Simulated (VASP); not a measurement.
# A VASP study of Fe5SiB2 (rev-vdW-DF2): structure first, properties next, part 2 of 8

What structure and properties does rev-vdW-DF2 give Fe5SiB2, and how near are they to the measured ones? The start is a computed cell from the Materials Project.

VASP 6.6.1; rev-vdW-DF2, spin-polarised from a ferromagnetic start; plane waves and PAW (Fe, Si, B).

So far: The starting structure; Full relaxation (rev-vdW-DF2).

## Step 2: Full relaxation (rev-vdW-DF2) (continued)

From OUTCAR (step 2):

```text
ion  position               nearest neighbor table
   1  0.533  0.033  0.838-  15 2.14  16 2.14  13 2.16  12 2.36  11 2.36  10 2.48   9 2.48   2 2.63
                             5 2.66   6 2.80   3 2.90   4 2.90   4 2.90   3 2.90   8 2.99   7 2.99
   2  0.195  0.695  0.162-  15 2.14  16 2.14  14 2.16  12 2.36  11 2.36  10 2.48   9 2.48   1 2.63
                             6 2.66   5 2.80   4 2.90   3 2.90   3 2.90   4 2.90   8 2.99   7 2.99
   3  0.033  0.195  0.500-  13 2.14  14 2.14  15 2.16  11 2.36  12 2.36  10 2.48   9 2.48   4 2.63
                             7 2.66   8 2.80   2 2.90   1 2.90   2 2.90   1 2.90   5 2.99   6 2.99
   4  0.695  0.533  0.500-  13 2.14  14 2.14  16 2.16  12 2.36  11 2.36   9 2.48  10 2.48   3 2.63
                             8 2.66   7 2.80   2 2.90   1 2.90   1 2.90   2 2.90   6 2.99   5 2.99
   5  0.467  0.967  0.162-  15 2.14  16 2.14  14 2.16  12 2.36  11 2.36  10 2.48   9 2.48   6 2.63
                             1 2.66   2 2.80   8 2.90   7 2.90   8 2.90   7 2.90   3 2.99   4 2.99
   6  0.805  0.305  0.838-  15 2.14  16 2.14  13 2.16  12 2.36  11 2.36  10 2.48   9 2.48   5 2.63
                             2 2.66   1 2.80   7 2.90   8 2.90   7 2.90   8 2.90   3 2.99   4 2.99
   7  0.967  0.805  0.500-  14 2.14  13 2.14  16 2.16  11 2.36  12 2.36   9 2.48  10 2.48   8 2.63
                             3 2.66   4 2.80   5 2.90   6 2.90   6 2.90   5 2.90   2 2.99   1 2.99
   8  0.305  0.467  0.500-  14 2.14  13 2.14  15 2.16  12 2.36  11 2.36  10 2.48   9 2.48   7 2.63
                             4 2.66   3 2.80   5 2.90   6 2.90   5 2.90   6 2.90   2 2.99   1 2.99
   9  0.500  0.500  0.000-  16 2.20  15 2.20  13 2.20  14 2.20   6 2.48   7 2.48   1 2.48   2 2.48
                             4 2.48   3 2.48   8 2.48   5 2.48  11 2.57  12 2.57
  10  0.000  0.000  0.000-  15 2.20  16 2.20  13 2.20  14 2.20   6 2.48   8 2.48   1 2.48   2 2.48
                             3 2.48   4 2.48   7 2.48   5 2.48  11 2.57  12 2.57
  11  0.250  0.250  0.000-   1 2.36   2 2.36   4 2.36   5 2.36   6 2.36   8 2.36   3 2.36   7 2.36
                             9 2.57  10 2.57
  12  0.750  0.750  0.000-   1 2.36   2 2.36   3 2.36   5 2.36   6 2.36   7 2.36   4 2.36   8 2.36
                             9 2.57  10 2.57
  13  0.880  0.380  0.261-  14 1.86   4 2.14   3 2.14   8 2.14   7 2.14   1 2.16   6 2.16  10 2.20
                             9 2.20
  14  0.120  0.620  0.739-  13 1.86   8 2.14   7 2.14   4 2.14   3 2.14   5 2.16   2 2.16  10 2.20
                             9 2.20
  15  0.380  0.120  0.500-  16 1.86   2 2.14   5 2.14   6 2.14   1 2.14   8 2.16   3 2.16   9 2.20
                            10 2.20
  16  0.620  0.880  0.500-  15 1.86   2 2.14   5 2.14   6 2.14   1 2.14   7 2.16   4 2.16  10 2.20
                             9 2.20

  LATTYP: Found a body centered tetragonal cell.
 ALAT       =     5.5095110000
 C/A-ratio  =     1.8657804658

 Subroutine GETGRP returns: Found 16 space group operations
 (whereof  8 operations were pure point group operations)

The static configuration has the point symmetry C_4h.
 The point group associated with its full space group is D_4h.

 Found     30 irreducible k-points:

   k-points           NKPTS =     30   k-points in BZ     NKDIM =     30   number of bands    NBANDS=     92

   dimension x,y,z NGX =    48 NGY =   48 NGZ =   48
   dimension x,y,z NGXF=    96 NGYF=   96 NGZF=   96

   ENCUT  =  420.0 eV  30.87 Ry    5.56 a.u.  10.78 10.78 10.78*2*pi/ulx,y,z

   NELECT =     100.0000    total number of electrons

 k-points in reciprocal lattice and weights: Automatic mesh
   0.00000000  0.00000000  0.00000000       0.005
   0.16666667  0.00000000  0.00000000       0.037
   0.33333333 -0.00000000  0.00000000       0.037
   0.50000000 -0.00000000  0.00000000       0.019
   0.16666667  0.16666667  0.00000000       0.037
   0.33333333  0.16666667  0.00000000       0.074
   0.50000000  0.16666667  0.00000000       0.074
  -0.33333333  0.16666667 -0.00000000       0.074
  -0.16666667  0.16666667  0.00000000       0.019
[...]
-0.33333333 -0.33333333  0.33333333       0.009
   0.50000000  0.50000000  0.50000000       0.005

 average (electrostatic) potential at core
       1 -41.4129       2 -41.4129       3 -41.4129       4 -41.4129       5 -41.4129
       6 -41.4129       7 -41.4129       8 -41.4129       9 -41.6314      10 -41.6314
      11 -81.1966      12 -81.1966      13 -25.2209      14 -25.2209      15 -25.2209
      16 -25.2209

 E-fermi :   7.8949

 spin component 1
 k-point     1 :       0.0000    0.0000    0.0000
  band No.  band energies     occupation
    ...
     55       7.0981      1.00000
     56       7.1287      1.00000
     57       7.4034      1.00140
     58       7.5102      1.01016
     59       7.8071      0.83466
     60       8.3756     -0.00176
     61       8.3756     -0.00176
     62       8.5017     -0.00008
     63       8.5017     -0.00008
     64       9.0392     -0.00000
    ...

 k-point     2 :       0.1667    0.0000    0.0000
  band No.  band energies     occupation
    ...
     54       7.2119      1.00001
     55       7.2327      1.00001
     56       7.2821      1.00007
     57       7.4417      1.00309
     58       7.6285      1.03394
     59       8.0103      0.09050
     60       8.1312     -0.03516
     61       8.2407     -0.01729
     62       8.4543     -0.00028
     63       8.7720     -0.00000
    ...

 k-point     3 :       0.3333   -0.0000    0.0000
  band No.  band energies     occupation
    ...
     54       7.0925      1.00000
     55       7.3530      1.00043
     56       7.3773      1.00078
     57       7.6674      1.03414
     58       7.8503      0.68353
     59       8.0558      0.00870
     60       8.1347     -0.03535
     61       8.3701     -0.00198
     62       8.6290     -0.00000
     63       9.3233     -0.00000
    ...

 k-point     4 :       0.5000   -0.0000    0.0000
  band No.  band energies     occupation
    ...
     54       7.1223      1.00000
     55       7.2792      1.00006
     56       7.2792      1.00006
     57       7.8244      0.77850
     58       7.8244      0.77849
     59       8.1727     -0.03216
     60       8.1727     -0.03216
     61       8.9017     -0.00000
     62       8.9017     -0.00000
     63       9.4023     -0.00000
    ...

 k-point     5 :       0.1667    0.1667    0.0000
  band No.  band energies     occupation
    ...
     54       7.2118      1.00001
     55       7.3847      1.00092
     56       7.3921      1.00109
     57       7.4486      1.00353
     58       7.8573      0.65601
     59       8.0220      0.06456
     60       8.0767     -0.01300
     61       8.4089     -0.00084
     62       8.4685     -0.00019
     63       9.2209     -0.00000
    ...

 k-point     6 :       0.3333    0.1667    0.0000
  band No.  band energies     occupation
    ...
     53       7.0815      1.00000
     54       7.1421      1.00000
     55       7.3416      1.00032
     56       7.3824      1.00087
     57       7.5973      1.02819
     58       7.9138      0.42021
     59       8.1758     -0.03159
     60       8.3757     -0.00176
     61       8.5281     -0.00004
     62       8.7215     -0.00000
    ...

Total vdW correction in eV:     13.3466930

  Total        0.0806977      0.0806977     -0.0502718      0.0000000     -0.0000000      0.0000000
  in kB        0.8472379      0.8472379     -0.5277996      0.0000000     -0.0000000      0.0000000
  external PRESSURE =       0.3888921 kB  Pullay stress =       0.0000000 kB

  energy-cutoff  :      420.00
  volume of cell :      152.60
      direct lattice vectors                 reciprocal lattice vectors
    -2.735243883  2.735243883  5.099344131     0.000000000  0.182799056  0.098051825
     2.735243883 -2.735243883  5.099344131     0.182799056  0.000000000  0.098051825
     2.735243883  2.735243883 -5.099344131     0.182799056  0.182799056  0.000000000

 POSITION                                       TOTAL-FORCE (eV/Angst)
 -----------------------------------------------------------------------------------
      0.91561      3.65085     -1.39255         0.002532      0.002532     -0.008573
      1.81963     -0.91561      3.70679        -0.002532     -0.002532     -0.008573
      1.81963      0.91561     -1.39255        -0.002532      0.002532     -0.008573
      0.91561      1.81963      3.70679         0.002532     -0.002532     -0.008573
      1.81963     -0.91561      6.49190        -0.002532     -0.002532      0.008573
      0.91561      3.65085      1.39255         0.002532      0.002532      0.008573
      0.91561      1.81963      6.49190         0.002532     -0.002532      0.008573
      1.81963      0.91561      1.39255        -0.002532      0.002532      0.008573
      0.00000      0.00000      5.09934        -0.000000     -0.000000     -0.000000
     -0.00000      0.00000      0.00000        -0.000000      0.000000     -0.000000
      0.00000      0.00000      2.54967        -0.000000     -0.000000     -0.000000
      0.00000      0.00000      7.64902        -0.000000      0.000000     -0.000000
     -0.66250      2.07275      5.09934        -0.006339     -0.006339     -0.000000
      3.39774      0.66250      0.00000         0.006339      0.006339     -0.000000
      0.66250      2.07275      0.00000         0.006339     -0.006339     -0.000000
      2.07275      0.66250      5.09934        -0.006339      0.006339     -0.000000
 -----------------------------------------------------------------------------------
    total drift:                                0.000000     -0.000000      0.000000

  FREE ENERGIE OF THE ION-ELECTRON SYSTEM (eV)
  ---------------------------------------------------
  free  energy   TOTEN  =      -100.9678169980 eV

  energy  without entropy=     -100.9718024997  energy(sigma->0) =     -100.96914550

Total vdW correction in eV:     13.3466769

 reached required accuracy - stopping structural energy minimisation

 total charge
# of ion       s       p       d       tot
------------------------------------------
    1        0.440   0.618   6.455   7.513
    2        0.440   0.618   6.455   7.513
    3        0.440   0.618   6.455   7.513
    4        0.440   0.618   6.455   7.513
    5        0.440   0.618   6.455   7.513
    6        0.440   0.618   6.455   7.513
    7        0.440   0.618   6.455   7.513
    8        0.440   0.618   6.455   7.513
    9        0.490   0.720   6.426   7.636
   10        0.490   0.720   6.426   7.636
   11        0.751   0.979   0.000   1.730
   12        0.751   0.979   0.000   1.730
   13        0.697   1.184   0.000   1.881
   14        0.697   1.184   0.000   1.881
   15        0.697   1.184   0.000   1.881
   16        0.697   1.184   0.000   1.881
--------------------------------------------------
tot          8.790  13.074  64.495  86.360

 magnetization (x)
# of ion       s       p       d       tot
------------------------------------------
    1        0.001  -0.013   1.571   1.559
    2        0.001  -0.013   1.571   1.559
    3        0.001  -0.013   1.571   1.559
    4        0.001  -0.013   1.571   1.559
    5        0.001  -0.013   1.571   1.559
    6        0.001  -0.013   1.571   1.559
    7        0.001  -0.013   1.571   1.559
    8        0.001  -0.013   1.571   1.559
    9       -0.003  -0.012   1.901   1.886
   10       -0.003  -0.012   1.901   1.886
   11       -0.012  -0.059   0.000  -0.071
   12       -0.012  -0.059   0.000  -0.071
   13       -0.018  -0.085   0.000  -0.103
   14       -0.018  -0.085   0.000  -0.103
   15       -0.018  -0.085   0.000  -0.103
   16       -0.018  -0.085   0.000  -0.103
--------------------------------------------------
tot         -0.097  -0.585  16.373  15.691

[... 6 further parts left out ...]
```

The magnetic state follows from one typed start and may not be the lowest. The PAW data sets were made with PBE, which is usual practice but a small mismatch for other functionals. The run keeps the 16 symmetry operations of its start, so it cannot find a distortion of lower symmetry.

The steps of the relaxation:

| step | energy less that of the first step (eV) | largest force (eV/Å) | pressure (GPa) | volume (Å³) |
| --- | --- | --- | --- | --- |
| 1 | 0.0000 | 0.0460 | -4.50 | 156.02 |
| 2 | -0.0007 | 0.1394 | 4.82 | 149.91 |
| 3 | -0.0446 | 0.0867 | -0.01 | 152.90 |
| 4 | -0.0465 | 0.0486 | -0.01 | 152.83 |
| 5 | -0.0478 | 0.0551 | -0.01 | 152.71 |
| 6 | -0.0490 | 0.0221 | 0.03 | 152.65 |
| 7 | -0.0493 | 0.0122 | 0.04 | 152.60 |
| 8 | -0.0493 | 0.0093 | 0.04 | 152.60 |

| conventional cell, symmetrised | before | after | change |
| --- | --- | --- | --- |
| a (Å) | 5.510 | 5.470 | -0.7 % |
| b (Å) | 5.510 | 5.470 | -0.7 % |
| c (Å) | 10.280 | 10.199 | -0.8 % |
| volume (Å³/atom) | 9.75 | 9.54 | -2.2 % |

The atoms that moved most (Å, as changes of fractional coordinates times the final cell):

| atom | dx | dy | dz | length |
| --- | --- | --- | --- | --- |
| Fe7 | -0.008 | 0.008 | 0.004 | 0.012 |
| Fe4 | -0.008 | 0.008 | -0.004 | 0.012 |
| Fe5 | 0.008 | 0.008 | 0.004 | 0.012 |
| Fe2 | 0.008 | 0.008 | -0.004 | 0.012 |
| Fe3 | 0.008 | -0.008 | -0.004 | 0.012 |
| Fe1 | -0.008 | -0.008 | -0.004 | 0.012 |
| Fe8 | 0.008 | -0.008 | 0.004 | 0.012 |
| Fe6 | -0.008 | -0.008 | 0.004 | 0.012 |

Final coordinates:

```xyz
16
Lattice="-2.7352 2.7352 5.0993 2.7352 -2.7352 5.0993 2.7352 2.7352 -5.0993" Properties=species:S:1:pos:R:3 pbc="T T T"
Fe    0.9156    3.6509   -1.3926
Fe    1.8196   -0.9156    3.7068
Fe    1.8196    0.9156   -1.3926
Fe    0.9156    1.8196    3.7068
Fe    1.8196   -0.9156    6.4919
Fe    0.9156    3.6509    1.3926
Fe    0.9156    1.8196    6.4919
Fe    1.8196    0.9156    1.3926
Fe    0.0000    0.0000    5.0993
Fe    0.0000    0.0000    0.0000
Si    0.0000    0.0000    2.5497
Si    0.0000    0.0000    7.6490
B    -0.6625    2.0727    5.0993
B     3.3977    0.6625    0.0000
B     0.6625    2.0727    0.0000
B     2.0727    0.6625    5.0993
```

This step gave:

| Item | Value |
| --- | --- |
| electrons | 100 |
| bands | 92 |
| irreducible k-points | 30 |
| symmetry operations | 16 |
| free energy (TOTEN) | -100.9678 eV |
| energy at zero smearing | -100.9691 eV |
| Fermi energy | 7.895 eV |
| pressure | 0.03889 GPa |
| moment of the cell, from the last line of the log | 15.61 μB |
| metallic | yes |
| SCF cycles over all ionic steps | 73 |

Spin moment in the PAW sphere by atom:

| atom | spin moment in the PAW sphere (μB) |
| --- | --- |
| Fe1 | 1.56 |
| Fe2 | 1.56 |
| Fe3 | 1.56 |
| Fe4 | 1.56 |
| Fe5 | 1.56 |
| Fe6 | 1.56 |
| Fe7 | 1.56 |
| Fe8 | 1.56 |
| Fe9 | 1.89 |
| Fe10 | 1.89 |
| Si11 | -0.07 |
| Si12 | -0.07 |
| B13 | -0.10 |
| B14 | -0.10 |
| B15 | -0.10 |
| B16 | -0.10 |

It ends with a largest force of 0.009 eV/Å and a pressure of 0.04 GPa.

Wall times in the study that this comes from, which may hold more runs than are used here (VASP, rev-vdW-DF2, spin-polarised, Fe5SiB2, 16 atoms, cutoff 420 eV), all on 8 MPI ranks of Intel Xeon 6975P-C (Granite Rapids), shared host:

| run | k-mesh | runs | wall time |
| --- | --- | --- | --- |
| cell relaxation | 6×6×6 | 2 | 4.1 to 22 min each |
| SCF | 6×6×6 | 1 | 1.7 min |
| SCF and bands | 6×6×6 | 1 | 10 min |
| SCF and DOS | 9×9×9 | 1 | 9.3 min |
| SCF and field gradients | 6×6×6 | 1 | 6.7 min |
| SCF and optical response | 9×9×9 | 1 | 14 min |

[end of part 2 of 8]

[Lines on the potential files, build, host, timing and source positions are cut from VASP's logs without a mark.]

[Logs are printed without paths, hosts, clocks, repeated set-up lines and the standing remarks that a program may print on its own settings, such as how far it seeks lower states.]

[Hosts, paths, dates, database ids (printed as entryN), source tags and the programs' standing remarks are cut or masked in the printed files.]

[A measured line is paired with the nearest computed mode of its activity, which favours agreement.]

[In band tables of VASP the shares of atoms and orbitals are scaled to a sum of 1 inside the atoms' spheres.]
